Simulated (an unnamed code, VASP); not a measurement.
# KSrYWO6 in two plane-wave programs

Aim: how closely do two programs agree when they are given the same cell, functional and k mesh? The cell is taken from a series of runs on this material, whose earlier steps may have relaxed, scaled, displaced or heated it; both programs get it as it stands.

Method: plane waves, with VASP 6.6.1 beside it; HSE06, in the unnamed code.

### Step 1. The starting structure

Symmetry: I-4m2, No. 119, tetragonal system. The conventional cell has a = 6.019 Å, b = 6.019 Å, c = 8.387 Å, α = 90.00°, β = 90.00°, γ = 90.00°. Nearest to K lie 12 O at 2.99 to 3.01 Å. Nearest to Sr lie 12 O at 2.99 to 3.01 Å. Nearest to Y lie 6 O at 2.25 to 2.30 Å. Nearest to W lie 6 O at 1.94 to 1.96 Å. O has 1 W at 1.96 Å and 1 Y at 2.30 Å and 2 Sr at 2.99 Å and 2 K at 2.99 Å nearest. O has 1 W at 1.94 Å and 1 Y at 2.25 Å and 2 Sr at 3.01 Å and 2 K at 3.01 Å nearest. Farther neighbours and most contacts between anions are not listed.

Coordinates:

```cif
data_structure
_symmetry_space_group_name_H-M 'P 1'
_symmetry_Int_Tables_number 1
_cell_length_a 5.9751
_cell_length_b 5.9751
_cell_length_c 6.0194
_cell_angle_alpha 59.754
_cell_angle_beta 59.754
_cell_angle_gamma 60.491
_cell_volume 151.95
loop_
_atom_site_label
_atom_site_type_symbol
_atom_site_fract_x
_atom_site_fract_y
_atom_site_fract_z
_atom_site_occupancy
K1 K 0.25000 0.25000 0.25000 1
Sr2 Sr 0.75000 0.75000 0.75000 1
Y3 Y 0.50000 0.50000 0.50000 1
W4 W 0.00000 0.00000 0.00000 1
O5 O 0.76999 0.23001 0.23001 1
O6 O 0.23001 0.76999 0.76999 1
O7 O 0.76844 0.76844 0.23156 1
O8 O 0.23156 0.23156 0.76844 1
O9 O 0.23001 0.76999 0.23001 1
O10 O 0.76999 0.23001 0.76999 1
```

### Step 2. VASP: single point, HSE06

With cell and atoms fixed, the geometry can't cause a difference; cores, projectors, grids and the points listed under the comparison can.

Lines of VASP's logs that name or quote its potential files are left out.

The run reads the wave functions of an earlier VASP run, which isn't shown here.

The input, INCAR:

```
SYSTEM = KSrYWO6
PREC = Accurate
ENCUT = 520
EDIFF = 1E-06
NELM = 100
ISMEAR = 0
SIGMA = 0.01
LREAL = .FALSE.
ALGO = Normal
LHFCALC = .TRUE.
AEXX = 0.25
GGA = PE
HFSCREEN = 0.208
LASPH = .TRUE.
NBANDS = 46
PRECFOCK = Fast
LORBIT = 11
LWAVE = .FALSE.
LCHARG = .FALSE.
KPAR = 8
NCORE = 2
ISIF = 2
```

The input, POSCAR:

```
KSrYWO6
1.0
    0.0000000000      4.2563938319      4.1934914600
    4.2563938319      0.0000000000      4.1934914600
    4.2563938319      4.2563938319      0.0000000000
K Sr Y W O
1 1 1 1 6
Direct
    0.2500000000      0.2500000000      0.2500000000
    0.7500000000      0.7500000000      0.7500000000
    0.5000000000      0.5000000000      0.5000000000
    0.0000000000      0.0000000000      0.0000000000
    0.7699905306      0.2300094694      0.2300094694
    0.2300094694      0.7699905306      0.7699905306
    0.7684400749      0.7684400749      0.2315599251
    0.2315599251      0.2315599251      0.7684400749
    0.2300094694      0.7699905306      0.2300094694
    0.7699905306      0.2300094694      0.7699905306
```

The input, KPOINTS:

```
Automatic mesh
0
Gamma
4 4 4
0 0 0
```

PAW data sets: K_sv, Sr_sv, Y_sv, W and O (PBE family, release 64).

Run with:

```console
$ mpirun -np 16 vasp_std
```

Numbers of over 12 decimals in the logs are rounded to 6 here.

The log of the run:

```text
[banner, memory and clock lines left out]
running   16 mpi-ranks, on    1 nodes
 distrk:  each k-point on    2 cores,    8 groups
 distr:  one band on    2 cores,    1 groups

 POSCAR found type information on POSCAR K SrY W O
 POSCAR found :  5 types and      10 ions
 LDA part: xc-table for (Slater+PW92), standard interpolation
 found WAVECAR, reading the header
 POSCAR, INCAR and KPOINTS ok, starting setup
 FFT: planning ... GRIDC
 FFT: planning ... GRID_SOFT
 FFT: planning ... GRID
 reading WAVECAR
 the WAVECAR file was read successfully
 initial charge from wavefunction
 entering main loop
       N       E                     dE             d eps       ncg     rms          rms(c)
DAV:   1    -0.944181929042E+02   -0.94418E+02   -0.24723E+00  1196   0.117E+01    0.120E+01
DAV:   2    -0.943511219869E+02    0.67071E-01   -0.25754E-01  1526   0.247E+00    0.633E+00
DAV:   3    -0.943507272599E+02    0.39473E-03   -0.54058E-02  1544   0.107E+00    0.340E+00
DAV:   4    -0.943458580120E+02    0.48692E-02   -0.10344E-02  1514   0.558E-01    0.227E+00
DAV:   5    -0.943451912534E+02    0.66676E-03   -0.39803E-03  1632   0.291E-01    0.141E+00
DAV:   6    -0.943449255140E+02    0.26574E-03   -0.59949E-04  1872   0.123E-01    0.760E-01
DAV:   7    -0.943448701258E+02    0.55388E-04   -0.16411E-04  1836   0.603E-02    0.434E-01
DAV:   8    -0.943448515257E+02    0.18600E-04   -0.33842E-05  1704   0.310E-02    0.266E-01
DAV:   9    -0.943448473942E+02    0.41315E-05   -0.11315E-05  1690   0.181E-02    0.159E-01
DAV:  10    -0.943448467448E+02    0.64943E-06   -0.21871E-06  1288   0.930E-03
   1 F= -.94344847E+02 E0= -.94344847E+02  d E =-.339403E-24
```

From OUTCAR (step 2):

```text
ion  position               nearest neighbor table
   1  0.250  0.250  0.250-   3 3.67   3 3.67   3 3.67   3 3.67   2 4.19   2 4.19   2 4.26   2 4.26
                             2 4.26   2 4.26
   2  0.750  0.750  0.750-   5 2.99   9 2.99   5 2.99   9 2.99   6 2.99  10 2.99   6 2.99  10 2.99
                             7 3.01   7 3.01   8 3.01   8 3.01   4 3.67   3 3.67   4 3.67   3 3.67
   3  0.500  0.500  0.500-   7 2.25   8 2.25   5 2.30   6 2.30   9 2.30  10 2.30   1 3.67   2 3.67
                             1 3.67   1 3.67   2 3.67   2 3.67   1 3.67   2 3.67
   4  0.000  0.000  0.000-   7 1.94   8 1.94   5 1.96   6 1.96   9 1.96  10 1.96   2 3.67   2 3.67
                             2 3.67   2 3.67
   5  0.770  0.230  0.230-   4 1.96   3 2.30   2 2.99   2 2.99
   6  0.230  0.770  0.770-   4 1.96   3 2.30   2 2.99   2 2.99
   7  0.768  0.768  0.232-   4 1.94   3 2.25   2 3.01   2 3.01
   8  0.232  0.232  0.768-   4 1.94   3 2.25   2 3.01   2 3.01
   9  0.230  0.770  0.230-   4 1.96   3 2.30   2 2.99   2 2.99
  10  0.770  0.230  0.770-   4 1.96   3 2.30   2 2.99   2 2.99

  LATTYP: Found a body centered tetragonal cell.
 ALAT       =     6.0194498839
 C/A-ratio  =     1.3933138546

 Subroutine GETGRP returns: Found  8 space group operations
 (whereof  8 operations were pure point group operations)

The static configuration has the point symmetry D_2d.

 Found     13 irreducible k-points:

   k-points           NKPTS =     13   k-points in BZ     NKDIM =     64   number of bands    NBANDS=     46

   dimension x,y,z NGX =    48 NGY =   48 NGZ =   48
   dimension x,y,z NGXF=    96 NGYF=   96 NGZF=   96

   ENCUT  =  520.0 eV  38.22 Ry    6.18 a.u.  11.11 11.11 11.19*2*pi/ulx,y,z

   NELECT =      72.0000    total number of electrons

 k-points in reciprocal lattice and weights: Automatic mesh
   0.00000000  0.00000000  0.00000000       0.016
   0.25000000  0.00000000  0.00000000       0.125
   0.50000000  0.00000000  0.00000000       0.062
   0.25000000  0.25000000  0.00000000       0.031
   0.50000000  0.25000000  0.00000000       0.125
  -0.25000000  0.25000000  0.00000000       0.062
   0.50000000  0.50000000  0.00000000       0.016
   0.25000000  0.00000000  0.25000000       0.062
   0.50000000  0.00000000  0.25000000       0.250
  -0.25000000  0.00000000  0.25000000       0.125
  -0.25000000  0.50000000  0.25000000       0.062
   0.50000000  0.00000000  0.50000000       0.031
  -0.25000000  0.25000000  0.50000000       0.031

  exchange ACFDT corr.  =         0.00000000  see jH, gK, PRB 81, 115126

 average (electrostatic) potential at core
       1 -28.7774       2 -34.2801       3 -32.5146       4 -41.4934       5 -65.7188
       6 -65.7188       7 -65.7845       8 -65.7845       9 -65.7188      10 -65.7188

 E-fermi :   0.5408

 k-point     1 :       0.0000    0.0000    0.0000
  band No.  band energies     occupation
    ...
     32      -0.1390      2.00000
     33      -0.1361      2.00000
     34       0.4690      2.00000
     35       0.4690      2.00000
     36       0.4722      2.00000
     37       4.1356      0.00000
     38       4.1481      0.00000
     39       4.1481      0.00000
     40       6.6058      0.00000
     41       7.6816      0.00000
    ...

 k-point     2 :       0.2500    0.0000    0.0000
  band No.  band energies     occupation
    ...
     32      -0.4119      2.00000
     33      -0.3948      2.00000
     34       0.2320      2.00000
     35       0.2324      2.00000
     36       0.3421      2.00000
     37       4.5077      0.00000
     38       4.6199      0.00000
     39       4.6342      0.00000
     40       7.3729      0.00000
     41       7.9712      0.00000
    ...

 k-point     3 :       0.5000    0.0000    0.0000
  band No.  band energies     occupation
    ...
     32      -0.5154      2.00000
     33      -0.2778      2.00000
     34      -0.0400      2.00000
     35      -0.0399      2.00000
     36       0.1607      2.00000
     37       4.8971      0.00000
     38       5.0853      0.00000
     39       5.1052      0.00000
     40       7.8056      0.00000
     41       7.8713      0.00000
    ...

  Total      -10.4415429    -10.4415429     -7.8675766      0.0000000      0.0000000      0.0000000
  in kB     -110.0996378   -110.0996378    -82.9587487      0.0000000      0.0000000      0.0000000
  external PRESSURE =    -101.0526748 kB  Pullay stress =       0.0000000 kB

  energy-cutoff  :      520.00
  volume of cell :      151.95
      direct lattice vectors                 reciprocal lattice vectors
     0.000000000  4.256393832  4.193491460    -0.117470333  0.117470333  0.119232388
     4.256393832  0.000000000  4.193491460     0.117470333 -0.117470333  0.119232388
     4.256393832  4.256393832  0.000000000     0.117470333  0.117470333 -0.119232388

 POSITION                                       TOTAL-FORCE (eV/Angst)
 -----------------------------------------------------------------------------------
      2.12820      2.12820      2.09675         0.000000      0.000000      0.000000
      6.38459      6.38459      6.29024         0.000000      0.000000      0.000000
      4.25639      4.25639      4.19349         0.000000      0.000000      0.000000
      0.00000      0.00000      0.00000         0.000000     -0.000000      0.000000
      1.95802      4.25639      4.19349        -0.450926     -0.000000     -0.000000
      6.55477      4.25639      4.19349         0.450926     -0.000000     -0.000000
      4.25639      4.25639      6.44489         0.000000     -0.000000      0.451596
      4.25639      4.25639      1.94209         0.000000     -0.000000     -0.451596
      4.25639      1.95802      4.19349         0.000000     -0.450926     -0.000000
      4.25639      6.55477      4.19349         0.000000      0.450926     -0.000000
 -----------------------------------------------------------------------------------
    total drift:                               -0.000000     -0.000001      0.000003

  FREE ENERGIE OF THE ION-ELECTRON SYSTEM (eV)
  ---------------------------------------------------
  free  energy   TOTEN  =       -94.3448467448 eV

  energy  without entropy=      -94.3448467448  energy(sigma->0) =      -94.34484674

 total charge
# of ion       s       p       d       f       tot
--------------------------------------------------
    1        1.957   5.631   0.024   0.000   7.612
    2        1.986   5.807   0.104   0.000   7.898
    3        2.163   6.476   0.880   0.153   9.672
    4        0.822   1.107   3.998   0.000   5.927
    5        1.565   3.484   0.000   0.000   5.049
    6        1.565   3.484   0.000   0.000   5.049
    7        1.567   3.495   0.000   0.000   5.061
    8        1.567   3.495   0.000   0.000   5.061
    9        1.565   3.484   0.000   0.000   5.049
   10        1.565   3.484   0.000   0.000   5.049
--------------------------------------------------
tot         16.320  39.947   5.007   0.153  61.427

[... 3 further parts left out ...]
```

This run has no spin polarisation, so a moment on W, if there is one, isn't seen. The data set W keeps the semicore shell frozen, which is cheaper and a little less accurate.

[end of part 1 of 2]

[Lines on the potential files, build, host, timing and source positions are cut from VASP's logs without a mark.]

[Logs are printed without paths, hosts, clocks, repeated set-up lines and the standing remarks that a program may print on its own settings, such as how far it seeks lower states.]

[Hosts, paths, dates, database ids (printed as entryN), source tags and the programs' standing remarks are cut or masked in the printed files.]

[VASP runs that did not converge can be left out without a line of their own.]
